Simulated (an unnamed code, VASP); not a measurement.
## Ti6O (P-31c) in two plane-wave programs

One calculation is typed for both programs; each brings its own data sets. How far apart do they land? The cell is taken from a series of runs on this material, whose earlier steps may have relaxed, scaled, displaced or heated it; both programs get it as it stands.

Program: the unnamed code. Level of theory: plane waves, with VASP 6.6.1 beside it; PBE. Results are calculated unless marked as measured.

**1. The starting structure**

Symmetry: P-31c, No. 163, trigonal system. The conventional cell has a = 5.105 Å, b = 5.105 Å, c = 9.455 Å, α = 90.00°, β = 90.00°, γ = 120.00°. Ti has 1 O at 2.09 Å nearest. Nearest to O lie 6 Ti at 2.09 Å. Farther neighbours and most contacts between anions are not listed.

**2. The unnamed code: relaxation of cell and atoms, PBE**

The unnamed code runs on its default PAW (the set named soft_2) files.

The relaxed volume is the usual yardstick between codes: in a stiff, nearly cubic crystal its relative difference is about their pressure difference at one cell divided by the bulk modulus.

input.yaml reads:

```yaml
crystal:
  lattice:
    - [5.1053005, 0.0, 0.0]
    - [-2.5526502, 4.4213199, 0.0]
    - [0.0, 0.0, 9.4549219]
  atoms:
    - { symbol: Ti, position: [0.66819234, 0.6637988, 0.38118347] }
    - { symbol: Ti, position: [0.33180766, 0.99560646, 0.88118347] }
    - { symbol: Ti, position: [0.6637988, 0.99560646, 0.61881653] }
    - { symbol: Ti, position: [0.6637988, 0.66819234, 0.88118347] }
    - { symbol: Ti, position: [0.3362012, 0.33180766, 0.11881653] }
    - { symbol: Ti, position: [0.99560646, 0.33180766, 0.38118347] }
    - { symbol: Ti, position: [0.3362012, 0.00439354, 0.38118347] }
    - { symbol: Ti, position: [0.66819234, 0.00439354, 0.11881653] }
    - { symbol: Ti, position: [0.00439354, 0.3362012, 0.88118347] }
    - { symbol: Ti, position: [0.33180766, 0.3362012, 0.61881653] }
    - { symbol: Ti, position: [0.00439354, 0.66819234, 0.61881653] }
    - { symbol: Ti, position: [0.99560646, 0.6637988, 0.11881653] }
    - { symbol: O, position: [0.66666667, 0.33333333, 0.25] }
    - { symbol: O, position: [0.33333333, 0.66666667, 0.75] }
basis:
  ecutwfc: 420
  xc_grid: 2
hamiltonian:
  xc: pbe
kpoints:
  mp_grid: { grid: [9, 9, 4] }
scf:
  occupations: { method: fermi_dirac, width: 0.05 }
  max_iter: 150
output:
  forces: true
  stress: true
relax:
  f_tol: 0.01
  max_steps: 60
  cell: {}
checkpoint:
  write: "../pbe.run"
  compress: false
  write_wavefunctions: false
  write_every: 100000
```

Started as:

```sh
dft run input.yaml --threads 4 --pin off --max-ram 5652MiB --backend cpu --events-out ev --progress --plain --runs-dir out
```

Numbers of over 12 decimals in the logs are rounded to 6 here.

The program printed:

```text
Engine: dft, aarch64-unknown-linux-gnu
Pseudopotentials: kind: paw
Pseudopotential: Ti, paw, valence charge 12, recommended cutoff 420 eV (normal), Ti.paw
Pseudopotential: O, paw, valence charge 6, recommended cutoff 420 eV (normal), O.paw
Functional definition: PBE
  parameter kappa = 0.804
  parameter beta = 0.066725
  exchange = pbe_x(kappa = kappa, mu = beta*pi^2/3)
  correlation = pbe_c(beta = beta)
Crystal: 14 atoms, lattice volume = 213.418 Å³
Basis set: ecut = 420 eV, 4213 PW (Γ), exchange–correlation on 72×72×128 points (8 copies of the dense FFT grid, shifted against one another)
Bands: 94, of which v1, the nominal top of the filled ones, is band 78 counted from 1 (77 counted from 0)
Symmetry: 12 space group operations
Space group: P-31c (ITA 163), of the structure as read, at distance tolerance 6.0e-5 Å
k-points: 43 of 324
Non-local potential: Ti, projectors of the file, l = 0: 3, l = 1: 2, l = 2: 3, l = 3: 1
Non-local potential: O, projectors of the file, l = 0: 2, l = 1: 2, l = 2: 1
PAW form: soft (Blöchl's): semilocal exchange-correlation on the pseudo side does not see the compensation charge
PAW one-centre angular grid: Ti, 590 points (default); XC on 64 Gauss nodes
PAW one-centre angular grid: O, 110 points (default); XC on 64 Gauss nodes
Initial density: superposition of atomic densities (neutral atoms: chi_scale 0, normalization atom), corrected by the library's trained network
Initial wavefunctions: pseudopotential atomic-orbital guess
Functional: x = pbe(κ = 0.804, μ = 0.219515), c = pbe(β = 0.066725)
SCF iter   1: F=—  HF=-31137.448050 eV  |F-HF|=—  |Δ(HF+E_count)|=         —  Δρ=4.83e-3  dr2=2.44e-2  ethr=1.77e-3  ⟨swp⟩=7.4  Hψ=16641  notcnv=0
preconditioner: auto → Kerker (q_TF=auto, 2.589 Å⁻¹)  [metal: Δε(μ)=0.009 eV  Ē_g=3.583 eV  σ=0.050 eV  W_gap=0.05  n_scr=66 (ndim 8)  ℏωp=19.0 eV  f_vac=0.000  D(μ)=8.25/eV (n_scr^D=66)]
SCF iter   2: F=—  HF=-31137.449065 eV  |F-HF|=—  |Δ(HF+E_count)|=   1.01e-3  Δρ=2.63e-3  dr2=8.53e-3  ethr=1.56e-5  ⟨swp⟩=2.0  Hψ=5304  notcnv=0
SCF iter   3: F=—  HF=-31137.450154 eV  |F-HF|=—  |Δ(HF+E_count)|=   1.09e-3  Δρ=5.73e-4  dr2=5.10e-4  ethr=5.47e-6  ⟨swp⟩=3.0  Hψ=8298  notcnv=0
SCF iter   4: F=—  HF=-31137.450149 eV  |F-HF|=—  |Δ(HF+E_count)|=   4.38e-6  Δρ=2.00e-4  dr2=7.97e-5  ethr=3.27e-7  ⟨swp⟩=2.0  Hψ=5339  notcnv=0
SCF iter   5: F=—  HF=-31137.449879 eV  |F-HF|=—  |Δ(HF+E_count)|=   2.70e-4  Δρ=6.49e-5  dr2=7.78e-6  ethr=5.11e-8  ⟨swp⟩=2.0  Hψ=4775  notcnv=0
SCF iter   6: F=—  HF=-31137.449878 eV  |F-HF|=—  |Δ(HF+E_count)|=   6.63e-7  Δρ=2.49e-5  dr2=1.10e-6  ethr=4.99e-9  ⟨swp⟩=2.0  Hψ=5343  notcnv=0
SCF iter   7: F=-31137.449878 eV  HF=-31137.449878 eV  |F-HF|=9.71e-9  |Δ(HF+E_count)|=   1.15e-7  Δρ=6.14e-6  dr2=5.99e-8  ethr=6.41e-11  ⟨swp⟩=2.9  Hψ=13084  notcnv=0
SCF 1 converged in 7 iterations: F = -31137.449878 eV  dr2 = 5.99e-8
  greatest PAW one-centre occupation: 0.999 electrons in one spin orbital (limit 2), on the Ti atom at site 4 (counted from 0), in its partial waves of l = 0
relax step   1: F+E_penalty+E_count = -31137.44987815 eV  Δ(F+E_penalty+E_count) = +0.000e0 eV  max|allowed force component| = 3.959e-2 eV/Å  Δτ_max = 0.0000 Å  P = +1.066 GPa  Ω = 213.418 Å³  (7 SCF iters, dr2 threshold 1.00e-7 eV, accepted)
[...]
relax step   3: F+E_penalty+E_count = -31137.45498435 eV  Δ(F+E_penalty+E_count) = -5.106e-3 eV  max|allowed force component| = 4.757e-3 eV/Å  Δτ_max = 0.0033 Å  P = +0.134 GPa  Ω = 214.812 Å³  energy of the carried Pulay correction = -1.102e-3 eV  (9 SCF iters, accepted)
[...]
relax step   4: F+E_penalty+E_count = -31137.45492035 eV  Δ(F+E_penalty+E_count) = +6.400e-5 eV  max|allowed force component| = 2.944e-3 eV/Å  Δτ_max = 0.0003 Å  P = +0.011 GPa  Ω = 215.011 Å³  energy of the carried Pulay correction = -1.258e-3 eV  (6 SCF iters, dr2 threshold 5.75e-8 eV, accepted)
[...]
relax step   5: F+E_penalty+E_count = -31137.45621379 eV  Δ(F+E_penalty+E_count) = -1.293e-3 eV  max|allowed force component| = 2.984e-3 eV/Å  Δτ_max = 0.0000 Å  P = +0.019 GPa  Ω = 215.011 Å³  stress off target by 2.47e-2 GPa  SCF on the basis re-selected at this cell (its energy is not comparable with the rows above)  (6 SCF iters)
basis re-selected at this cell: Δ(F+E_penalty+E_count) = -1.293e-3 eV, ΔP = +0.008 GPa vs the last step (what re-selecting the basis moved, of the pressure what is left beyond the Pulay correction that the steps carried, after the strain that the cell walked since its last selection, with what the two solves' SCF thresholds leave and, on support functions, any second-order correction that the steps lacked; it is no m [...]
SCF converged after 6 iterations
Free energy (F): -31137.456214 eV
Harris-Foulkes:  -31137.456214 eV  (|F-HF|=0.00e0)
Internal energy: -31137.382351 eV  (E = F + TS)
E sigma→0 (E₀):  -31137.419282 eV
Entropy (-TS):   -0.073863 eV (-5.276 meV/atom)
Fermi energy:    13.676661 eV
--- Per-component energies (eV) ---
  E_band       = -1842.130760
  E_kinetic    = 3622.891279
  E_local      = -10388.982190  (includes V_loc(G=0)·N_el)
  E_nonlocal   = 188.543127
  E_hartree    = 4255.041776
  E_xc         = -1320.140680
  E_vxc        = -1655.889969  (∫ρ·V_xc dr)
  E_paw        = -12885.548994  (= ΣΔE_a)
  E_vpaw       = -2118.782771  (= ΣTr[D̂ρ^β])
  E_aug_tail   = 0.006142  (compensation charges beyond the density's cutoff)
  E_ewald      = -14609.192812
  E_smearing   = -0.073863  (= −TS)
  E_closure    = -0.000000  (closes the sum)
  Σ components = -31137.456214   (vs F -31137.456214, Δ=0.00e0)
--- Forces (eV/Å), atoms counted from 1 ---
  atom   1  Ti    -0.00151428     0.00257129     0.00265290
  atom   2  Ti    -0.00146966     0.00259705     0.00265290
  atom   3  Ti     0.00146966     0.00259705    -0.00265290
  atom   4  Ti     0.00298395    -0.00002576     0.00265290
  atom   5  Ti    -0.00298395     0.00002576    -0.00265290
  atom   6  Ti     0.00298395     0.00002576     0.00265290
  atom   7  Ti    -0.00146966    -0.00259705     0.00265290
  atom   8  Ti     0.00146966    -0.00259705    -0.00265290
  atom   9  Ti    -0.00151428    -0.00257129     0.00265290
  atom  10  Ti     0.00151428    -0.00257129    -0.00265290
  atom  11  Ti    -0.00298395    -0.00002576    -0.00265290
  atom  12  Ti     0.00151428     0.00257129    -0.00265290
  atom  13  O     -0.00000000    -0.00000000     0.00000000
  atom  14  O      0.00000000     0.00000000    -0.00000000
  max |Σ_I F_I| component: 1.66e-17 eV/Å
--- Stress (GPa, compression-positive) ---
        0.015859       0.000000       0.000000
        0.000000       0.015859      -0.000000
        0.000000      -0.000000       0.024657
  P = ⅓ Tr σ = 0.0188 GPa (0.188 kbar)
--- Relaxed structure (4 steps of the walk, 3 accepted, 1 SCFs on fresh bases) ---
  F+E_penalty+E_count = -31137.45621379 eV   max|allowed force component| = 2.984e-3 eV/Å   (the final SCF, on the basis selected at the relaxed cell)
  cell:  # Å, volume = 215.0105 Å³
    - [5.115162, -2.8923276751363576e-8, -9.019478340618443e-19]
    - [-2.557581, 4.429861, 9.019478281728774e-19]
    - [-1.6703906708494287e-18, 9.644005034667507e-19, 9.488777]
  atoms:
    - { symbol: Ti, position: [0.668178, 0.663821, 0.380861] }
    - { symbol: Ti, position: [0.331822, 0.995642, 0.880861] }
    - { symbol: Ti, position: [0.663821, 0.995642, 0.619139] }
    - { symbol: Ti, position: [0.663821, 0.668178, 0.880861] }
    - { symbol: Ti, position: [0.336179, 0.331822, 0.119139] }
    - { symbol: Ti, position: [0.995642, 0.331822, 0.380861] }
    - { symbol: Ti, position: [0.336179, 0.00435751, 0.380861] }
    - { symbol: Ti, position: [0.668178, 0.00435751, 0.119139] }
    - { symbol: Ti, position: [0.00435751, 0.336179, 0.880861] }
    - { symbol: Ti, position: [0.331822, 0.336179, 0.619139] }
    - { symbol: Ti, position: [0.00435751, 0.668178, 0.619139] }
    - { symbol: Ti, position: [0.995642, 0.663821, 0.119139] }
    - { symbol: O, position: [0.666667, 0.333333, 0.25] }
    - { symbol: O, position: [0.333333, 0.666667, 0.75] }
```

Elapsed: 50 s, on 4 threads of Arm Neoverse V2, shared host; peak memory 1.2 GiB.

[end of part 1 of 2]

[Lines on the potential files, build, host, timing and source positions are cut from VASP's logs without a mark.]

[Logs are printed without paths, hosts, clocks, repeated set-up lines and the standing remarks that a program may print on its own settings, such as how far it seeks lower states.]

[Hosts, paths, dates, database ids (printed as entryN), source tags and the programs' standing remarks are cut or masked in the printed files.]

[VASP runs that did not converge can be left out without a line of their own.]
